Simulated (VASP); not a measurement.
# HgPd (P4/mmm) in VASP: further runs

One crystal, HgPd, is run at these levels: PBEsol; tasks: single point.

All numbers are computed with VASP 6.6.1; they aren't measurements. Logs are shortened: lines on timing, memory, paths and dates and some standing lists are left out, and cuts for length are marked.

## Step 1: The crystal as given

It takes space group P4/mmm (No. 123, tetragonal). Conventional cell: a = 2.884 Å, b = 2.884 Å, c = 3.586 Å, α = 90.00°, β = 90.00°, γ = 90.00°. Around Hg (site symmetry 4/mmm) lie 8 Pd at 2.72 Å and 4 Hg at 2.88 Å. Pd (site symmetry 4/mmm) is surrounded by 8 Hg at 2.72 Å and 4 Pd at 2.88 Å.

## Step 2: Single point, PBEsol

File INCAR:

```
SYSTEM = HgPd
PREC = Accurate
ENCUT = 520
EDIFF = 1E-7
ISMEAR = 0
SIGMA = 0.1
LREAL = .False.
LASPH = .True.
NELM = 100
ALGO = Fast
ISIF = 2
LWAVE = .False.
LCHARG = .False.
GGA = PS
NBANDS = 18
```

File KPOINTS:

```
Automatic mesh
0
Gamma
  14 14 12
  0 0 0
```

File POSCAR:

```
HgPd
1.0
    2.8839866960      0.0000000000      0.0000000000
    0.0000000000      2.8839866960      0.0000000000
    0.0000000000      0.0000000000      3.5860962772
Hg Pd
1 1
Direct
    0.0000000000      0.0000000000      0.0000000000
    0.5000000000      0.5000000000      0.5000000000
```

Potentials or basis: VASP PAW PBE potentials, release 64 (Hg, Pd).

Command:

```bash
$ cat potpaw_PBE.64/Hg/POTCAR potpaw_PBE.64/Pd/POTCAR > POTCAR
$ mpirun -np 1 vasp_std > vasp.out
```

OUTCAR:

```text
SYSTEM = HgPd
   PREC = Accurate
   ENCUT = 520
   EDIFF = 1E-7
   ISMEAR = 0
   LREAL = .False.
   LASPH = .True.
   NELM = 100
   ISIF = 2
   GGA = PS

 ion  position               nearest neighbor table
   1  0.000  0.000  0.000-   2 2.72   2 2.72   2 2.72   2 2.72   2 2.72   2 2.72   2 2.72   2 2.72

   2  0.500  0.500  0.500-   1 2.72   1 2.72   1 2.72   1 2.72   1 2.72   1 2.72   1 2.72   1 2.72

  LATTYP: Found a simple tetragonal cell.
 ALAT       =     2.8839866960
 C/A-ratio  =     1.2434510472

  Lattice vectors:

 A1 = (   2.8839866960,   0.0000000000,   0.0000000000)
 A2 = (   0.0000000000,   2.8839866960,   0.0000000000)
 A3 = (   0.0000000000,   0.0000000000,   3.5860962772)

Analysis of symmetry for initial positions (statically):
=====================================================================
 Subroutine PRICEL returns:
 Original cell was already a primitive cell.

 Routine SETGRP: Setting up the symmetry group for a
 simple tetragonal supercell.

 Subroutine GETGRP returns: Found 16 space group operations
 (whereof 16 operations were pure point group operations)
 out of a pool of 16 trial point group operations.

The static configuration has the point symmetry D_4h.

Analysis of symmetry for dynamics (positions and initial velocities):
=====================================================================
 Subroutine PRICEL returns:
 Original cell was already a primitive cell.

 Routine SETGRP: Setting up the symmetry group for a
 simple tetragonal supercell.

 Subroutine GETGRP returns: Found 16 space group operations
 (whereof 16 operations were pure point group operations)
 out of a pool of 16 trial point group operations.

The dynamic configuration has the point symmetry D_4h.

 Subroutine INISYM returns: Found 16 space group operations
 (whereof 16 operations are pure point group operations),
 and found     1 'primitive' translations

----------------------------------------------------------------------------------------

                                     Primitive cell

  volume of cell :      29.8269

  direct lattice vectors                    reciprocal lattice vectors
     2.883986696  0.000000000  0.000000000     0.346742238  0.000000000  0.000000000
     0.000000000  2.883986696  0.000000000     0.000000000  0.346742238  0.000000000
     0.000000000  0.000000000  3.586096277     0.000000000  0.000000000  0.278854755

  length of vectors
     2.883986696  2.883986696  3.586096277     0.346742238  0.346742238  0.278854755

  position of ions in fractional coordinates (direct lattice)
     0.000000000  0.000000000  0.000000000
     0.500000000  0.500000000  0.500000000

  ion indices of the primitive-cell ions
   primitive index   ion index
                 1           1
                 2           2

----------------------------------------------------------------------------------------

 KPOINTS: Automatic mesh

Automatic generation of k-mesh.
 Grid dimensions read from file:
 generate k-points for:   14   14   12

 Generating k-lattice:

  Cartesian coordinates                     Fractional coordinates (reciprocal lattice)
     0.024767303  0.000000000  0.000000000     0.071428571  0.000000000  0.000000000
     0.000000000  0.024767303  0.000000000     0.000000000  0.071428571  0.000000000
     0.000000000  0.000000000  0.023237896     0.000000000  0.000000000  0.083333333

  Length of vectors
     0.024767303  0.024767303  0.023237896

  Shift w.r.t. Gamma in fractional coordinates (k-lattice)
     0.000000000  0.000000000  0.000000000

 Subroutine IBZKPT returns following result:
 ===========================================

 Found    252 irreducible k-points:

 Following reciprocal coordinates:
            Coordinates               Weight
  0.000000  0.000000  0.000000      1.000000
  0.071429  0.000000  0.000000      4.000000
  0.142857  0.000000  0.000000      4.000000
  0.214286  0.000000  0.000000      4.000000
  0.285714  0.000000  0.000000      4.000000
  0.357143  0.000000  0.000000      4.000000
[... 16 lines left out ...]
  0.285714  0.214286  0.000000      8.000000
  0.357143  0.214286  0.000000      8.000000
 [... further k-points ...]
   k-points           NKPTS =    252   k-points in BZ     NKDIM =    252   number of bands    NBANDS=     18
   number of dos      NEDOS =    301   number of ions     NIONS =      2
   total plane-waves  NPLWV =  16128
   dimension x,y,z NGX =    24 NGY =   24 NGZ =   28
   dimension x,y,z NGXF=    48 NGYF=   48 NGZF=   56
   ions per type =               1   1
   NGX,Y,Z   is equivalent  to a cutoff of  13.83, 13.83, 12.98 a.u.
   NGXF,Y,Z  is equivalent  to a cutoff of  27.67, 27.67, 25.96 a.u.
 SYSTEM =  HgPd
   PREC   = accura    normal or accurate (medium, high low for compatibility)
   ISTART =      0    job   : 0-new  1-cont  2-samecut
   ICHARG =      2    charge: 1-file 2-atom 10-const
   ISPIN  =      1    spin polarized calculation?
   LNONCOLLINEAR =      F non collinear calculations
   LSORBIT =      F    spin-orbit coupling
   LASPH  =      T    aspherical Exc in radial PAW
   ENCUT  =  520.0 eV  38.22 Ry    6.18 a.u.   5.36  5.36  6.67*2*pi/ulx,y,z
   NELM   =    100;   NELMIN=  2; NELMDL= -5     # of ELM steps
   EDIFF  = 0.1E-06   stopping-criterion for ELM
   LREAL  =      F    real-space projection
   EDIFFG = 0.1E-05   stopping-criterion for IOM
   NSW    =      0    number of steps for IOM
   IBRION =     -1    ionic relax: 0-MD 1-quasi-New 2-CG
   NFREE  =      0    steps in history (QN), initial steepest desc. (CG)
   ISIF   =      2    stress and relaxation
   ISYM   =      2    0-nonsym 1-usesym 2-fastsym
   POTIM  = 0.5000    time-step for ionic-motion
   TEBEG  =    0.0;   TEEND  =   0.0 temperature during run
   PSTRESS=    0.0 pullay stress
   NELECT =      22.0000    total number of electrons
   NUPDOWN=      -1.0000    fix difference up-down
   EMIN   =  10.00;   EMAX   =-10.00  energy-range for DOS
   EFERMI =   0.00;   METHOD = LEGACY
   ISMEAR =     0;   SIGMA  =   0.10  broadening in eV -4-tet -1-fermi 0-gaus
   EFERMI_NEDOS =   21; number of points for ismear=-14 and -15
   IALGO  =     68    algorithm
   IMIX   =      4    mixing-type and parameters
     AMIX     =   0.40;   BMIX     =  1.00
     AMIX_MAG =   1.60;   BMIX_MAG =  1.00
  volume/ion in A,a.u.               =      14.91       100.64
  Fermi-wavevector in a.u.,A,eV,Ry     =   1.479152  2.795193 29.768073  2.187892
  Thomas-Fermi vector in A             =   2.593345
   LORBIT       =      0    0 simple, 1 ext, 2 COOP (PROOUT), +10 PAW based schemes
   GGA     = PS    functional components
   LHFCALC =     F    Hartree Fock is set to
   AEXX    =    0.0000 exact exchange contribution
   IVDW    =     0    specifies the selected vdW correction
   LEPSILON=     F    determine dielectric tensor
   LRPA    =     F    only Hartree local field effects (RPA)
 non-spin polarized calculation
 RMM-DIIS sequential band-by-band and
 Gauss-broadening in eV      SIGMA  =   0.10
  energy-cutoff  :      520.00
  volume of cell :       29.83
 maximum number of plane-waves:       824
 NGX is ok and might be reduce to    24
   NGX = 11   NGY = 11   NGZ = 13

 number of electron      21.9999999 magnetization

 Free energy of the ion-electron system (eV)
  ---------------------------------------------------
  ext. energy  EPLUGINS =         0.00000000
  ---------------------------------------------------
  free energy    TOTEN  =        -6.64756114 eV

  energy without entropy =       -6.64596769  energy(sigma->0) =       -6.64676442

 E-fermi :   8.5741     XC(G=0): -13.5029

 val. band max:        8.5514827566   @ k =   0.5000   0.4286   0.0000
 cond. band min:       8.6021073872   @ k =   0.5000   0.0000   0.2500
 fundamental gap:      0.0506246306
 Fermi energy:         8.5740500083

 k-point     1 :       0.0000    0.0000    0.0000
  band No.  band energies     occupation
      1      -2.4825      2.00000
      2      -0.9839      2.00000
      3      -0.6655      2.00000
      4       1.0876      2.00000
      5       1.0876      2.00000
      6       1.8125      2.00000
[... 10 lines left out ...]
     17      25.2014      0.00000
     18      26.7612      0.00000

 k-point     2 :       0.0714    0.0000    0.0000
  band No.  band energies     occupation
      1      -2.3629      2.00000
      2      -0.9232      2.00000
      3      -0.6145      2.00000
      4       1.0442      2.00000
      5       1.1100      2.00000
      6       1.7703      2.00000
[... 10 lines left out ...]
     17      25.5953      0.00000
     18      27.0985      0.00000

 k-point     3 :       0.1429    0.0000    0.0000
  band No.  band energies     occupation
      1      -2.0241      2.00000
      2      -0.7466      2.00000
      3      -0.4558      2.00000
      4       0.9242      2.00000
      5       1.1742      2.00000
      6       1.6538      2.00000
[... 10 lines left out ...]
     17      25.7999      0.00000
     18      26.0689      0.00000

 k-point     4 :       0.2143    0.0000    0.0000
  band No.  band energies     occupation
      1      -1.5437      2.00000
      2      -0.4635      2.00000
      3      -0.1626      2.00000
      4       0.7549      2.00000
      5       1.2705      2.00000
      6       1.4898      2.00000
[... 10 lines left out ...]
     17      24.9961      0.00000
     18      25.6037      0.00000

 k-point     5 :       0.2857    0.0000    0.0000
  band No.  band energies     occupation
      1      -1.0840      2.00000
      2      -0.1178      2.00000
      3       0.3693      2.00000
      4       0.5724      2.00000
      5       1.3131      2.00000
      6       1.3829      2.00000
[... 10 lines left out ...]
     17      24.6270      0.00000
     18      25.3184      0.00000

 k-point     6 :       0.3571    0.0000    0.0000
  band No.  band energies     occupation
      1      -0.7700      2.00000
      2       0.1900      2.00000
      3       0.4127      2.00000
      4       1.1587      2.00000
      5       1.2149      2.00000
      6       1.4900      2.00000
[... 10 lines left out ...]
     17      23.4575      0.00000
     18      25.0793      0.00000

 k-point     7 :       0.4286    0.0000    0.0000
  band No.  band energies     occupation
      1      -0.5932      2.00000
      2       0.3046      2.00000
      3       0.4042      2.00000
      4       1.0542      2.00000
      5       1.5678      2.00000
      6       2.1786      2.00000
[... 10 lines left out ...]
     17      24.0278      0.00000
     18      24.9858      0.00000

 k-point     8 :       0.5000    0.0000    0.0000
  band No.  band energies     occupation
      1      -0.5349      2.00000
      2       0.2665      2.00000
      3       0.4820      2.00000
      4       1.0174      2.00000
      5       1.5963      2.00000
      6       2.7166      2.00000
[... 10 lines left out ...]
     17      25.1089      0.00000
     18      25.1113      0.00000
[... 229 lines left out ...]
     17      23.5769      0.00000
     18      24.1711      0.00000

 k-point    20 :       0.4286    0.1429    0.0000
  band No.  band energies     occupation
      1      -0.1031      2.00000
      2       0.1753      2.00000
      3       0.2899      2.00000
      4       0.4085      2.00000
      5       1.0427      2.00000
      6       2.9004      2.00000
[... 10 lines left out ...]
     17      21.9875      0.00000
     18      22.9924      0.00000

 k-point    21 :       0.5000    0.1429    0.0000
  band No.  band energies     occupation
      1      -0.0100      2.00000
      2       0.1359      2.00000
      3       0.3199      2.00000
      4       0.3620      2.00000
      5       1.0337      2.00000
      6       3.5680      2.00000
[... 10 lines left out ...]
     17      21.3283      0.00000
     18      22.2968      0.00000

 k-point    22 :       0.2143    0.2143    0.0000
  band No.  band energies     occupation
      1      -0.6420      2.00000
      2      -0.0311      2.00000
      3       0.0840      2.00000
      4       0.4889      2.00000
      5       0.9671      2.00000
      6       1.2586      2.00000
[... 10 lines left out ...]
     17      25.0733      0.00000
     18      26.3151      0.00000

 k-point    23 :       0.2857    0.2143    0.0000
  band No.  band energies     occupation
      1      -0.3306      2.00000
      2       0.0650      2.00000
      3       0.3170      2.00000
      4       0.4273      2.00000
      5       0.8194      2.00000
      6       1.4984      2.00000
[... 10 lines left out ...]
     17      24.0195      0.00000
     18      25.0791      0.00000

 k-point    24 :       0.3571    0.2143    0.0000
  band No.  band energies     occupation
      1      -0.1952      2.00000
      2       0.1466      2.00000
      3       0.1556      2.00000
      4       0.5546      2.00000
      5       0.6979      2.00000
      6       2.3173      2.00000
[... 10 lines left out ...]
     17      22.6709      0.00000
     18      23.5326      0.00000

 [... further k-points ...]
[... 5 lines left out ...]
  --------------------------------------------------------------------------------------
  -------------------------------------------------------------------------------------
  Total        5.3887655      5.3887655      5.4390542      0.0000000      0.0000000      0.0000000
  in kB      289.4619080    289.4619080    292.1632026      0.0000000      0.0000000      0.0000000
  external PRESSURE =     290.3623395 kB  Pullay stress =       0.0000000 kB

 VOLUME and BASIS-vectors are now :
 -----------------------------------------------------------------------------
  energy-cutoff  :      520.00
  volume of cell :       29.83
      direct lattice vectors                 reciprocal lattice vectors
     2.883986696  0.000000000  0.000000000     0.346742238  0.000000000  0.000000000
     0.000000000  2.883986696  0.000000000     0.000000000  0.346742238  0.000000000
     0.000000000  0.000000000  3.586096277     0.000000000  0.000000000  0.278854755

 POSITION                                       TOTAL-FORCE (eV/Angst)
 -----------------------------------------------------------------------------------
      0.00000      0.00000      0.00000         0.000000      0.000000      0.000000
      1.44199      1.44199      1.79305         0.000000      0.000000      0.000000
 -----------------------------------------------------------------------------------
    total drift:                                0.000000      0.000000     -0.000000

  FREE ENERGIE OF THE ION-ELECTRON SYSTEM (eV)
  ---------------------------------------------------
  free  energy   TOTEN  =        -6.6475611443 eV

  energy  without entropy=       -6.6459676928  energy(sigma->0) =       -6.64676442
```

It took 40 s on 1 thread of Intel Xeon 6975P-C (Granite Rapids), shared host; peak memory 0.25 GiB.

What came out:

| Quantity | Value |
| --- | --- |
| Free energy | -6.6476 eV |
| Pressure | 29.0 GPa |
| Band gap on the k mesh | none (metal or under the smearing width) |

Caveat: the pressure on the cell as given is tens of GPa; the PAW data sets were made with another functional, which shifts forces and pressure a little. The run has no spin-orbit coupling, so splittings on Hg are missing.

## Step 3: Single point, PBEsol

This run uses another cell than the first one, of 15.42 Å³/atom, 1.034 times its volume.

File INCAR:

```
SYSTEM = HgPd
PREC     = Accurate       ! precision mode
ENCUT    = 520            ! plane-wave cutoff, eV
EDIFF    = 1E-6           ! SCF threshold, eV
ISMEAR   = 0              ! smearing method
SIGMA    = 0.1            ! smearing width, eV
LREAL    = .False.        ! projectors in reciprocal space
LASPH    = .True.         ! aspherical terms in the spheres
NELM     = 60             ! most SCF steps
ALGO     = Fast           ! electronic algorithm
ISIF     = 2              ! what is computed and relaxed
LWAVE    = .False.        ! write WAVECAR
LCHARG   = .False.        ! write CHGCAR
GGA      = PS             ! functional
NBANDS   = 18             ! bands
```

File KPOINTS:

```
regular mesh
0
Gamma
  14 14 12
  0 0 0
```

File POSCAR:

```
HgPd
1.0
    2.9163937534      0.0000000000      0.0000000000
    0.0000000000      2.9163937534      0.0000000000
    0.0000000000      0.0000000000      3.6263928667
Hg Pd
1 1
Direct
    0.0000000000      0.0000000000      0.0000000000
    0.5000000000      0.5000000000      0.5000000000
```

Potentials or basis: VASP PAW PBE potentials, release 64 (Hg, Pd).

Command:

```bash
$ cat potpaw_PBE.64/Hg/POTCAR potpaw_PBE.64/Pd/POTCAR > POTCAR
$ mpirun -np 1 vasp_std > vasp.out
```

It took 33 s on 1 thread of Intel Xeon 6975P-C (Granite Rapids), shared host; peak memory 0.26 GiB.

Results (log left out):

```yaml
Free_energy: -6.8025 eV
Pressure: 19.7 GPa
Band_gap_on_the_k_mesh: none (metal or under the smearing width)
```

Stress tensor (GPa, compression positive):
```
19.68  0.00  0.00
 0.00 19.68  0.00
 0.00  0.00 19.89
```

Levels at points of the mesh, in eV from the Fermi level:
| k point | band 8 | band 9 | band 10 | band 11 | band 12 | band 13 | band 14 | band 15 |
| --- | --- | --- | --- | --- | --- | --- | --- | --- |
| (0.00, 0.00, 0.00) | -3.01 | -1.58 | -1.58 | -1.45 | 2.34 | 8.69 | 8.69 | 9.17 |
| (0.50, 0.00, 0.00) | -4.00 | -3.57 | -2.75 | -2.19 | 0.36 | 10.37 | 10.83 | 11.70 |
| (0.50, 0.50, 0.00) | -1.71 | -1.71 | -0.81 | -0.29 | -0.29 | 3.96 | 7.22 | 10.66 |
| (0.00, 0.00, 0.50) | -4.40 | -2.67 | -2.67 | -2.22 | -1.66 | 13.82 | 13.82 | 14.99 |
| (0.50, 0.00, 0.50) | -1.98 | -1.80 | -1.57 | -1.44 | -1.22 | 2.44 | 5.07 | 13.92 |
| (0.50, 0.50, 0.50) | -4.66 | -1.91 | -0.80 | 2.11 | 5.78 | 5.78 | 6.83 | 6.83 |

Caveat: so large a pressure means that the cell lies far from this level's equilibrium, or that cutoff or potentials fall short; the potentials were made for another functional, which shifts forces and pressure. Spin-orbit coupling is left out, which matters for the levels of Hg.
